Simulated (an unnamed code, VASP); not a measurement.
# MnS (Browneite): VASP beside the unnamed code

One calculation is typed for both programs; each brings its own data sets and cutoff. How far apart do they land? The cell comes out of the VASP series on this material, whose earlier steps may have relaxed, scaled or displaced it; both programs get it as it stands.

Calculated with the unnamed code; plane waves, with VASP 6.6.1 beside it; relaxation of cell and atoms at PBE.

## (1) The starting structure

Symmetry: R3m, No. 160, trigonal system. The conventional cell has a = 3.952 Å, b = 3.952 Å, c = 9.254 Å, α = 90.00°, β = 90.00°, γ = 120.00°. Nearest to Mn lie 4 S at 2.31 to 2.41 Å. Nearest to S lie 4 Mn at 2.31 to 2.41 Å. Farther neighbours and most contacts between anions are not listed.

Structure file:

```cif
data_structure
_symmetry_space_group_name_H-M 'P 1'
_symmetry_Int_Tables_number 1
_cell_length_a 3.9518
_cell_length_b 3.9518
_cell_length_c 7.6737
_cell_angle_alpha 59.004
_cell_angle_beta 59.004
_cell_angle_gamma 60.000
_cell_volume 83.44
loop_
_atom_site_label
_atom_site_type_symbol
_atom_site_fract_x
_atom_site_fract_y
_atom_site_fract_z
_atom_site_occupancy
Mn1 Mn 0.99993 0.99993 0.00010 1
Mn2 Mn 0.99993 0.99993 0.50010 1
S3 S 0.75007 0.75007 0.37490 1
S4 S 0.75007 0.75007 0.87490 1
```

## (2) VASP: relaxation of cell and atoms, PBE

The relaxed volume is the usual yardstick between codes: its relative difference is about their pressure difference at one cell divided by the bulk modulus.

Lines of VASP's logs that name or quote its potential files are left out.

The input, INCAR:

```
SYSTEM = MnS
PREC = Accurate
ENCUT = 450
EDIFF = 1E-06
NELM = 100
ISMEAR = 0
SIGMA = 0.03
LREAL = .FALSE.
ALGO = Normal
GGA = PE
NBANDS = 27
ISPIN = 2
MAGMOM = 4 -4 0 0
LMAXMIX = 4
LORBIT = 11
LWAVE = .FALSE.
LCHARG = .FALSE.
KPAR = 4
IBRION = 2
NSW = 50
ISIF = 3
EDIFFG = -0.004
```

The input, POSCAR:

```
MnS
1.0
    0.0000000000      2.7943229807      2.7943229807
    2.7943229807      0.0000000000      2.7943229807
    5.4248619972      5.4248619972      0.1637839644
Mn S
2 2
Direct
    0.9999335089      0.9999335089      0.0000997366
    0.9999335089      0.9999335089      0.5000997366
    0.7500664911      0.7500664911      0.3749002634
    0.7500664911      0.7500664911      0.8749002634
```

The input, KPOINTS:

```
Automatic mesh
0
Gamma
6 6 6
0 0 0
```

The projector-augmented-wave data sets are Mn_pv and S (PBE family, release 64).

Run with:

```
> mpirun -np 4 vasp_std
```

Numbers of over 12 decimals in the logs are rounded to 6 here.

The program printed:

```text
[banner, memory and clock lines left out]
running    4 mpi-ranks, on    1 nodes
 distrk:  each k-point on    1 cores,    4 groups
 distr:  one band on    1 cores,    1 groups

 POSCAR found type information on POSCAR MnS
 POSCAR found :  2 types and       4 ions
 LDA part: xc-table for (Slater+PW92), standard interpolation
 POSCAR, INCAR and KPOINTS ok, starting setup
 FFT: planning ... GRIDC
 FFT: planning ... GRID_SOFT
 FFT: planning ... GRID
 WAVECAR not read
 entering main loop
       N       E                     dE             d eps       ncg     rms          rms(c)
DAV:   1     0.341210600794E+03    0.34121E+03   -0.19676E+04  3864   0.131E+03
DAV:   2    -0.367482000840E+01   -0.34489E+03   -0.33325E+03  3512   0.379E+02
DAV:   3    -0.303806679885E+02   -0.26706E+02   -0.26358E+02  4045   0.109E+02
DAV:   4    -0.311244387950E+02   -0.74377E+00   -0.74167E+00  3996   0.184E+01
DAV:   5    -0.311383689047E+02   -0.13930E-01   -0.13926E-01  4102   0.287E+00    0.154E+01
DAV:   6    -0.289595075808E+02    0.21789E+01   -0.23088E+01  3941   0.458E+01    0.153E+01
DAV:   7    -0.286729302090E+02    0.28658E+00   -0.39633E+00  3687   0.222E+01    0.890E+00
DAV:   8    -0.286933477110E+02   -0.20418E-01   -0.32824E-01  4281   0.352E+00    0.473E+00
DAV:   9    -0.286783549585E+02    0.14993E-01   -0.80193E-02  3790   0.266E+00    0.685E-01
DAV:  10    -0.286835053121E+02   -0.51504E-02   -0.24570E-02  3730   0.135E+00    0.261E-01
DAV:  11    -0.286842937311E+02   -0.78842E-03   -0.20112E-03  3738   0.258E-01    0.146E-01
DAV:  12    -0.286844459441E+02   -0.15221E-03   -0.49377E-04  3862   0.120E-01    0.118E-01
DAV:  13    -0.286844774802E+02   -0.31536E-04   -0.52174E-05  3738   0.590E-02    0.790E-02
DAV:  14    -0.286845195159E+02   -0.42036E-04   -0.64044E-05  3585   0.585E-02    0.179E-02
DAV:  15    -0.286845273037E+02   -0.77878E-05   -0.89207E-06  3770   0.259E-02    0.677E-03
DAV:  16    -0.286845275149E+02   -0.21121E-06   -0.64970E-07  2251   0.592E-03
   1 F= -.28684528E+02 E0= -.28684528E+02  d E =-.286845E+02  mag=    -0.0000
[...]
2 F= -.28684598E+02 E0= -.28684598E+02  d E =-.702584E-04  mag=     0.0000
[...]
3 F= -.28684595E+02 E0= -.28684595E+02  d E =-.672631E-04  mag=     0.0000
[...]
4 F= -.28684598E+02 E0= -.28684598E+02  d E =-.709833E-04  mag=    -0.0000
[...]
5 F= -.28684598E+02 E0= -.28684598E+02  d E =-.703436E-04  mag=     0.0000
[...]
6 F= -.28684598E+02 E0= -.28684598E+02  d E =-.704953E-04  mag=     0.0000
 curvature:  -0.06 expect dE=-0.429E-06 dE for cont linesearch -0.167E-07
 ZBRENT: accuracy reached
 trial: gam= 0.11571 g(F)=  0.732E-05 g(S)=  0.204E-06 ort =-0.580E-05 (trialstep = 0.103E+01)
 search vector abs. value=  0.772E-05
 bond charge predicted
       N       E                     dE             d eps       ncg     rms          rms(c)
DAV:   1    -0.286845747174E+02    0.23285E-04   -0.12152E-03  4690   0.893E-01    0.366E-02
DAV:   2    -0.286846025008E+02   -0.27783E-04   -0.32722E-04  3558   0.154E-01    0.179E-02
DAV:   3    -0.286846035709E+02   -0.10701E-05   -0.12715E-05  4208   0.348E-02    0.819E-03
DAV:   4    -0.286846030807E+02    0.49013E-06   -0.94666E-07  1926   0.889E-03
   7 F= -.28684603E+02 E0= -.28684603E+02  d E =-.507056E-05  mag=     0.0000
 trial-energy change:   -0.000005  1 .order   -0.000006   -0.000007   -0.000004
 step:   2.3615(harm=  2.3615)  dis= 0.00040  next Energy=   -28.684606 (dE=-0.809E-05)
 reached required accuracy - stopping structural energy minimisation
```

OUTCAR, selected parts (step 2):

```text
ion  position               nearest neighbor table
   1  1.000  1.000  0.000-   3 2.31   4 2.41   4 2.41   4 2.41
   2  1.000  1.000  0.500-   4 2.31   3 2.41   3 2.41   3 2.41
   3  0.750  0.750  0.375-   1 2.31   2 2.41   2 2.41   2 2.41
   4  0.750  0.750  0.875-   2 2.31   1 2.41   1 2.41   1 2.41

  LATTYP: Found a trigonal (rhomboedric) cell.
 ALAT       =     6.5778871017
 COS(alpha) =     0.8195402405

 Subroutine GETGRP returns: Found  6 space group operations
 (whereof  6 operations were pure point group operations)

The static configuration has the point symmetry C_3v.

 Found     32 irreducible k-points:

   k-points           NKPTS =     32   k-points in BZ     NKDIM =     32   number of bands    NBANDS=     27

   dimension x,y,z NGX =    28 NGY =   28 NGZ =   54
   dimension x,y,z NGXF=    56 NGYF=   56 NGZF=  108

   ENCUT  =  450.0 eV  33.07 Ry    5.75 a.u.   6.84  6.84 13.27*2*pi/ulx,y,z

   NELECT =      38.0000    total number of electrons

 k-points in reciprocal lattice and weights: Automatic mesh
   0.00000000  0.00000000  0.00000000       0.005
   0.16666667  0.00000000 -0.00000000       0.028
   0.33333333  0.00000000 -0.00000000       0.028
   0.50000000  0.00000000  0.00000000       0.014
   0.16666667  0.16666667  0.00000000       0.028
   0.33333333  0.16666667  0.00000000       0.056
   0.50000000  0.16666667  0.00000000       0.056
  -0.33333333  0.16666667  0.00000000       0.056
  -0.16666667  0.16666667  0.00000000       0.028
[...]
0.00000000  0.00000000  0.50000000       0.005
   0.50000000  0.00000000  0.50000000       0.014

 average (electrostatic) potential at core
       1 -70.1987       2 -70.1987       3 -87.0277       4 -87.0277

 E-fermi :   4.6899

 spin component 1
 k-point     1 :       0.0000    0.0000    0.0000
  band No.  band energies     occupation
    ...
     15       2.2974      1.00000
     16       2.2974      1.00000
     17       3.7028      1.00000
     18       4.4962      1.00000
     19       4.4962      1.00000
     20       5.9153      0.00000
     21       5.9153      0.00000
     22       6.4691      0.00000
     23       7.3598      0.00000
     24       7.5791      0.00000
    ...

 k-point     2 :       0.1667    0.0000   -0.0000
  band No.  band energies     occupation
    ...
     15       2.2171      1.00000
     16       2.2780      1.00000
     17       3.4265      1.00000
     18       3.9352      1.00000
     19       4.2443      1.00000
     20       5.8022      0.00000
     21       5.8769      0.00000
     22       6.7576      0.00000
     23       7.2140      0.00000
     24       7.3946      0.00000
    ...

 k-point     3 :       0.3333    0.0000   -0.0000
  band No.  band energies     occupation
    ...
     15       2.1030      1.00000
     16       2.2365      1.00000
     17       2.8545      1.00000
     18       3.5011      1.00000
     19       3.7840      1.00000
     20       5.5492      0.00000
     21       5.8896      0.00000
     22       6.2364      0.00000
     23       6.7303      0.00000
     24       6.9617      0.00000
    ...

 k-point     4 :       0.5000    0.0000    0.0000
  band No.  band energies     occupation
    ...
     15       2.2130      1.00000
     16       2.2785      1.00000
     17       2.4534      1.00000
     18       3.4353      1.00000
     19       3.5625      1.00000
     20       5.5328      0.00000
     21       5.8333      0.00000
     22       5.9883      0.00000
     23       6.4595      0.00000
     24       6.6626      0.00000
    ...

 k-point     5 :       0.1667    0.1667    0.0000
  band No.  band energies     occupation
    ...
     15       2.1806      1.00000
     16       2.2557      1.00000
     17       3.4989      1.00000
     18       3.9520      1.00000
     19       4.2005      1.00000
     20       5.7041      0.00000
     21       6.0181      0.00000
     22       6.8515      0.00000
     23       7.0708      0.00000
     24       7.2220      0.00000
    ...

 k-point     6 :       0.3333    0.1667    0.0000
  band No.  band energies     occupation
    ...
     15       2.0758      1.00000
     16       2.2473      1.00000
     17       3.1468      1.00000
     18       3.5276      1.00000
     19       3.8483      1.00000
     20       5.5854      0.00000
     21       5.8376      0.00000
     22       6.4279      0.00000
     23       6.6864      0.00000
     24       7.0210      0.00000
    ...

  Total       -0.0008876     -0.0008876     -0.0008876     -0.0084216      0.0084216      0.0084216
  in kB       -0.0170823     -0.0170823     -0.0170823     -0.1620841      0.1620841      0.1620841
  external PRESSURE =      -0.0170823 kB  Pullay stress =       0.0000000 kB

  energy-cutoff  :      450.00
  volume of cell :       83.25
      direct lattice vectors                 reciprocal lattice vectors
    -0.000000000  2.792806892  2.792806892    -0.181817353  0.176245355  0.181817353
     2.792806892 -0.000000000  2.792806892     0.176245355 -0.181817353  0.181817353
     5.419526284  5.419526284  0.166087500     0.093694676  0.093694676 -0.093694676

 POSITION                                       TOTAL-FORCE (eV/Angst)
 -----------------------------------------------------------------------------------
      2.79303      2.79303      5.58539        -0.001308     -0.001308      0.001308
      5.50279      5.50279      5.66844        -0.001308     -0.001308      0.001308
      4.12671      4.12671      4.25171         0.001308      0.001308     -0.001308
      6.83647      6.83647      4.33476         0.001308      0.001308     -0.001308
 -----------------------------------------------------------------------------------
    total drift:                                0.000462      0.000462     -0.000429

  FREE ENERGIE OF THE ION-ELECTRON SYSTEM (eV)
  ---------------------------------------------------
  free  energy   TOTEN  =       -28.6846030807 eV

  energy  without entropy=      -28.6846030807  energy(sigma->0) =      -28.68460308

 reached required accuracy - stopping structural energy minimisation

 total charge
# of ion       s       p       d       tot
------------------------------------------
    1        0.267   6.221   4.960  11.448
    2        0.267   6.221   4.960  11.448
    3        1.315   2.448   0.000   3.762
    4        1.315   2.448   0.000   3.762
--------------------------------------------------
tot          3.163  17.338   9.920  30.421

 magnetization (x)
# of ion       s       p       d       tot
------------------------------------------
    1        0.030   0.050   3.980   4.060
    2       -0.030  -0.050  -3.980  -4.060
    3       -0.005  -0.024   0.000  -0.030
    4        0.005   0.024   0.000   0.030
--------------------------------------------------
tot          0.000   0.000   0.000   0.000

[... 1 further part left out ...]
```

CONTCAR:

```
MnS
   1.00000000000000
    -0.0000000000000635    2.7928068919647164    2.7928068919648434
     2.7928068919647164   -0.0000000000000635    2.7928068919648434
     5.4195262840082776    5.4195262840082776    0.1660875001209308
  Mn              S
     2     2
Direct
     0.9999584298808131    0.9999584298808131    0.0000623551287793
     0.9999584298808131    0.9999584298808131    0.5000623551287793
     0.7500415701191869    0.7500415701191869    0.3749376448712206
     0.7500415701191869    0.7500415701191869    0.8749376448712207
```

The magnetic state follows from one typed start and may not be the lowest. The run keeps the 6 symmetry operations of its start, so it cannot find a distortion of lower symmetry.

[end of part 1 of 2]

[Lines on the potential files, build, host, timing and source positions are cut from VASP's logs without a mark.]

[Logs are printed without paths, hosts, clocks, repeated set-up lines and the standing remarks that a program may print on its own settings, such as how far it seeks lower states.]

[Hosts, paths, dates, database ids (printed as entryN), source tags and the programs' standing remarks are cut or masked in the printed files.]
